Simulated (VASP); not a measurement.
**Results of a VASP single-point calculation on BaAlGeH (strained database structure)**

POSCAR

```
Ba Al Ge H
 1.0000000000000000
     4.0991705028181116    0.0000000000000000    0.0000000000000000
    -2.0495852514090558    3.5499857898843148    0.0000000000000000
     0.0000000000000000    0.0000000000000000    5.4641158477999996
 Ba  Al  Ge  H
   1   1   1   1
Cartesian
 -0.0000000000000003  2.3666571932562106  0.5760756641608432
  0.0000000000000000  0.0000000000000000  3.5315203745736472
  2.0495852514090558  1.1833285966281051  3.0181935499191295
 -0.0000000000000000 -0.0000000000000000  5.2559023871234380
```

- gap between bands v and c: 0.47 eV
- least direct gap: 1.42 eV
- largest force: 0.09 eV/Å

Band v is the last that the valence electrons fill when counted band by band, and c is the next. Levels in eV from the top of v:

```csv
point,v−1,v,c,c+1
Γ,-0.34,-0.34,1.72,3.16
M,-1.26,-1.05,0.51,2.09
K,-3.39,-1.41,0.99,2.43
A,0.00,0.00,1.56,1.99
L,-1.72,-1.20,1.59,2.54
H,-2.80,-0.77,2.57,3.22
```

Problem. Which of these levels of theory gave these results?
A. PBEsol
B. r²SCAN
C. PBE0
D. PBE
E. PBE with spin–orbit coupling
F. LDA
G. HSE06

Solution. D.

The INCAR was:

```
NBANDS = 22
LWAVE = .FALSE.
ISIF = 2
NELM = 120
PREC = Accurate
LREAL = .FALSE.
ISMEAR = -1
LCHARG = .FALSE.
NSW = 0
LASPH = .TRUE.
GGA = PE
EDIFF = 1E-7
ENCUT = 520
SIGMA = 0.02
IBRION = -1
```

Cost: the PBE single point behind this (4 atoms in its input) took 2.5 min of wall time on one MPI rank of Intel Xeon Platinum 8488C. Launch command: `mpirun -np 1 vasp_std`. The host was shared with other jobs, which can slow a run.
